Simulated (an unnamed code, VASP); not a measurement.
# SnSb (Stistaite): VASP beside the unnamed code, part 2 of 2

Wanted: the spread between two codes on one cell, functional and k mesh. The cell is taken from a series of runs on this material, whose earlier steps may have relaxed, scaled, displaced or heated it; both programs get it as it stands.

VASP 6.6.1 and the unnamed code.

So far: The structure; VASP: zone-centre phonons, PBEsol.

**3. The unnamed code: zone-centre phonons, PBEsol**

Level of this step: the unnamed code beside VASP: Kohn-Sham DFT, plane waves, PBEsol (unnamed code).

The unnamed code runs on its default PAW (the set named soft_2) files.

The same cell, functional, mesh and smearing now go to the unnamed code, which takes its cutoff from its data sets.

Contents of input.yaml:

```yaml
crystal:
  lattice:
    - [2.1534146819, 1.2432745463, 3.5737473948]
    - [-2.1534146819, 1.2432745463, 3.5737473948]
    - [0.0, -2.4865490925, 3.5737473948]
  atoms:
    - { symbol: Sn, position: [0.0, 0.0, 0.0] }
    - { symbol: Sb, position: [0.5, 0.5, 0.5] }
kpoints:
  mp_grid: { grid: [12, 12, 12] }
hamiltonian:
  xc: pbesol
scf:
  occupations: { method: methfessel_paxton, width: 0.15 }
output:
  eigenvalues: true
phonons:
  method: dfpt
```

On the command line:

```
dft run input.yaml --threads 4 --pin off --max-ram 7168MiB --backend cpu --events-out ev --progress --plain --runs-dir out
```

Numbers of over 12 decimals in the logs are rounded to 6 here.

Log:

```text
Engine: dft, aarch64-unknown-linux-gnu
Pseudopotentials: kind: paw
Pseudopotential: Sn, paw, valence charge 14, recommended cutoff 420 eV (normal), Sn.paw
Pseudopotential: Sb, paw, valence charge 15, recommended cutoff 420 eV (normal), Sb.paw
Functional definition: PBEsol
  exchange = pbesol_x
  correlation = pbesol_c
Crystal: 2 atoms, lattice volume = 57.408 Å³
Basis set: ecut = 420 eV, 1115 PW (Γ), exchange–correlation on 60×60×60 points (8 copies of the dense FFT grid, shifted against one another)
Bands: 19, of which v1, the nominal top of the filled ones, is band 15 counted from 1 (14 counted from 0)
Symmetry: 12 space group operations
k-points: 476 of 1728 (irreducible under 2 space group operations, time reversal used)
Non-local potential: Sn, projectors of the file, l = 0: 2, l = 1: 2, l = 2: 2, l = 3: 2
Non-local potential: Sb, projectors of the file, l = 0: 2, l = 1: 2, l = 2: 2, l = 3: 2
PAW form: soft (Blöchl's): semilocal exchange-correlation on the pseudo side does not see the compensation charge
PAW frozen core: Sn, regenerated for the run's functional, and the local potential with it (the file was generated under x = pbe(κ = 0.804, μ = 0.219515), c = pbe(β = 0.066725))
PAW frozen core: Sb, regenerated for the run's functional, and the local potential with it (the file was generated under x = pbe(κ = 0.804, μ = 0.219515), c = pbe(β = 0.066725))
PAW one-centre angular grid: Sn, 590 points (default); XC on 64 Gauss nodes
PAW one-centre angular grid: Sb, 590 points (default); XC on 64 Gauss nodes
Initial density: superposition of atomic densities (neutral atoms: chi_scale 0, normalization atom), corrected by the library's trained network
Initial wavefunctions: pseudopotential atomic-orbital guess
Functional: x = pbesol(κ = 0.804, μ = 0.123457), c = pbesol(β = 0.046)
SCF iter   1: F=—  HF=-12357.908008 eV  |F-HF|=—  |Δ(HF+E_count)|=         —  Δρ=2.43e-3  dr2=2.90e-3  ethr=1.77e-3  ⟨swp⟩=5.8  Hψ=44863  notcnv=0
preconditioner: auto → Kerker (q_TF=auto, 2.435 Å⁻¹)  [metal: Δε(μ)=0.006 eV  Ē_g=17.541 eV  σ=0.150 eV  W_gap=0.03  n_scr=14 (ndim 8)  ℏωp=21.4 eV  f_vac=0.000  D(μ)=1.11/eV (n_scr^D=8)]
SCF iter   2: F=—  HF=-12357.905127 eV  |F-HF|=—  |Δ(HF+E_count)|=   2.88e-3  S|Δr|=    0.00e0  Δρ=1.51e-3  dr2=1.28e-3  ethr=9.99e-6  ⟨swp⟩=2.8  Hψ=20017  notcnv=0
SCF iter   3: F=—  HF=-12357.904742 eV  |F-HF|=—  |Δ(HF+E_count)|=   3.85e-4  S|Δr|=    0.00e0  Δρ=4.61e-4  dr2=1.08e-4  ethr=4.40e-6  ⟨swp⟩=2.0  Hψ=15892  notcnv=0
SCF iter   4: F=—  HF=-12357.904699 eV  |F-HF|=—  |Δ(HF+E_count)|=   4.32e-5  S|Δr|=    0.00e0  Δρ=2.10e-4  dr2=4.88e-5  ethr=3.73e-7  ⟨swp⟩=2.0  Hψ=15779  notcnv=0
SCF iter   5: F=—  HF=-12357.904698 eV  |F-HF|=—  |Δ(HF+E_count)|=   1.60e-6  S|Δr|=    0.00e0  Δρ=1.19e-4  dr2=1.37e-5  ethr=1.68e-7  ⟨swp⟩=1.0  Hψ=8976  notcnv=0
SCF iter   6: F=—  HF=-12357.904695 eV  |F-HF|=—  |Δ(HF+E_count)|=   2.42e-6  S|Δr|=    0.00e0  Δρ=3.71e-5  dr2=1.05e-6  ethr=4.71e-8  ⟨swp⟩=2.2  Hψ=10417  notcnv=0
SCF iter   7: F=—  HF=-12357.904695 eV  |F-HF|=—  |Δ(HF+E_count)|=   4.49e-8  S|Δr|=    0.00e0  Δρ=3.48e-6  dr2=8.97e-9  ethr=3.62e-9  ⟨swp⟩=2.0  Hψ=15895  notcnv=0
SCF iter   8: F=—  HF=-12357.904695 eV  |F-HF|=—  |Δ(HF+E_count)|=   2.46e-9  S|Δr|=    0.00e0  Δρ=6.54e-7  dr2=2.15e-10  ethr=3.09e-11  ⟨swp⟩=2.7  Hψ=14845  notcnv=0
SCF iter   9: F=-12357.904695 eV  HF=-12357.904695 eV  |F-HF|=1.82e-12  |Δ(HF+E_count)|=  6.37e-11  S|Δr|=    0.00e0  Δρ=1.12e-7  dr2=7.27e-12  ethr=1.00e-12  ⟨swp⟩=5.3  Hψ=45305  notcnv=0
SCF 1 converged in 9 iterations: F = -12357.904695 eV  dr2 = 7.27e-12
  greatest PAW one-centre occupation: 0.996 electrons in one spin orbital (limit 2), on the Sb atom at site 1 (counted from 0), in its partial waves of l = 2
DFPT response loops at Γ: preconditioner auto → Kerker (q_TF=auto, 2.435 Å⁻¹) (partly filled bands, converged f_vac=0.000); β = 1.00, the filter's whole step (`scf.mixing.beta` (0.50) is not read by the response loops under this deck's `scf.mixing.preconditioner`; to damp them name `kerker` or `kerker_dos`, under which they read `scf.mixing.beta`, and type it under 1.00, their step now; both keys bind the ground state too); Broyden in place of MSR1
SCF converged after 9 iterations
Stability not checked: this state was not tested for a lower state beside it, because cold or Methfessel-Paxton smearing, or corrected tetrahedra, fill the levels in a way that the test cannot read (fill_not_monotonic; see scf.lower_state_search)
Free energy (F): -12357.904695 eV
Harris-Foulkes:  -12357.904695 eV  (|F-HF|=1.82e-12)
Internal energy: -12357.903958 eV  (E = F + TS)
E sigma→0 (E₀):  -12357.904511 eV
Entropy (-TS):   -0.000737 eV (-0.369 meV/atom)
Fermi energy:    9.983060 eV
Step filling:    the computed levels leave a gap of 0.0015 eV = 0.0 smearing widths at the electron count; against every level under it full and every level over it empty, smearing changes F+E_penalty+E_count by -0.796 meV and its σ→0 estimate by -0.612 meV
--- Per-component energies (eV) ---
  E_band       = -255.132246
  E_kinetic    = 394.382931
  E_local      = -2454.140113  (includes V_loc(G=0)·N_el)
  E_nonlocal   = 333.820712
  E_hartree    = 1256.783233
  E_xc         = -516.796285
  E_vxc        = -193.630382  (∫ρ·V_xc dr)
  E_paw        = -8564.944170  (= ΣΔE_a)
  E_vpaw       = -849.131699  (= ΣTr[D̂ρ^β])
  E_aug_tail   = -0.000002  (compensation charges beyond the density's cutoff)
  E_ewald      = -2807.626961
  E_core_change = 0.616697  (= ΣΔE_core)
  E_smearing   = -0.000737  (= −TS)
  E_closure    = -0.000000  (closes the sum)
  Σ components = -12357.904695   (vs F -12357.904695, Δ=0.00e0)
--- Band table (eV; the first three rows and the last of 476) ---
  k-point 0: bands = [... 11 lower, 7.5363, 9.0525, 9.2486, 9.2486, 14.5085, 14.5085, 14.5699, 15.2408]
  k-point 1: bands = [... 11 lower, 6.9110, 9.0841, 9.2555, 9.6771, 14.1023, 14.1290, 14.2085, 15.2566]
  k-point 2: bands = [... 11 lower, 5.7781, 9.1307, 9.2860, 10.2725, 13.2880, 13.2939, 13.5441, 15.2924]
  k-point 475: bands = [... 11 lower, 1.8173, 9.8729, 9.8729, 10.9487, 10.9487, 11.2952, 11.6735, 19.2323]
--- Phonons (Γ-DFPT): 4 representative perturbations + reference, on 476 of 1728 k-points (Σ response iterations 12) ---
  k mesh reduced under 2 symmetry operations, with k and −k counted as one. Each operation leaves every solved perturbation unchanged. A smaller set is not used because it would not reduce the number of displacements times k-points to solve
  ASR residual: 4.440e-5 → 0.000e0 eV/Å²; symmetrization residual: 4.090e-5 eV/Å²
  ASR residual per site (eV/Å²): 4.44e-5 8.28e-6
  Γ frequencies (cm⁻¹): 0.00 0.00 0.00 68.19 73.91 73.91
  non-analytic LO–TO correction: not included (Born effective charges unavailable; polar crystals: no LO–TO splitting at Γ)
```

The job ended after 49 s (4 threads of Arm Neoverse V2, shared host; peak memory 1.7 GiB).

**4. Comparison**

Known differences besides the potentials themselves: the data sets hold 29 valence electrons in the unnamed code (on its default PAW (the set named soft_2) files) and 19 in VASP; the cutoff is 420 eV in the unnamed code and 500 eV in VASP; the unnamed code makes its cores anew for this functional, VASP keeps those of its PBE data sets. Total energies have different zeros and are not compared.

Both answers:

```
                  quantity  unnamed  VASP  difference
     optical mode 1 (cm⁻¹)    68.2  69.1     -1.37 %
optical mode 2 to 3 (cm⁻¹)    73.9  74.4     -0.71 %
```

Modes are paired by rising frequency, not by their patterns, so a pair may set unlike modes beside each other; they are those without the splitting of longitudinal modes.

**5. Outcome**

| Property | Result |
| --- | --- |
| r.m.s. difference of the optical zone-centre modes, each program's sorted by frequency (zone-centre phonons, PBEsol) | 0.70 cm⁻¹ |
| difference in optical mode 1 (zone-centre phonons, PBEsol) | -1.4 % |

The r.m.s. difference of the optical zone-centre modes, each program's sorted by frequency is 0.70 cm⁻¹ (zone-centre phonons, PBEsol). The data sets hold unlike numbers of valence electrons (29 in the unnamed code and 19 in VASP), so part of the differences may come from the potentials. Among the rows given in per cent, the largest difference of the zone-centre phonons, PBEsol pair is in optical mode 1, -1.4 %. How closely two codes agree says nothing of how well the functional describes the real material.

[Lines on the potential files, build, host, timing and source positions are cut from VASP's logs without a mark.]

[Logs are printed without paths, hosts, clocks, repeated set-up lines and the standing remarks that a program may print on its own settings, such as how far it seeks lower states.]

[Hosts, paths, dates, database ids (printed as entryN), source tags and the programs' standing remarks are cut or masked in the printed files.]

[VASP runs that did not converge can be left out without a line of their own.]
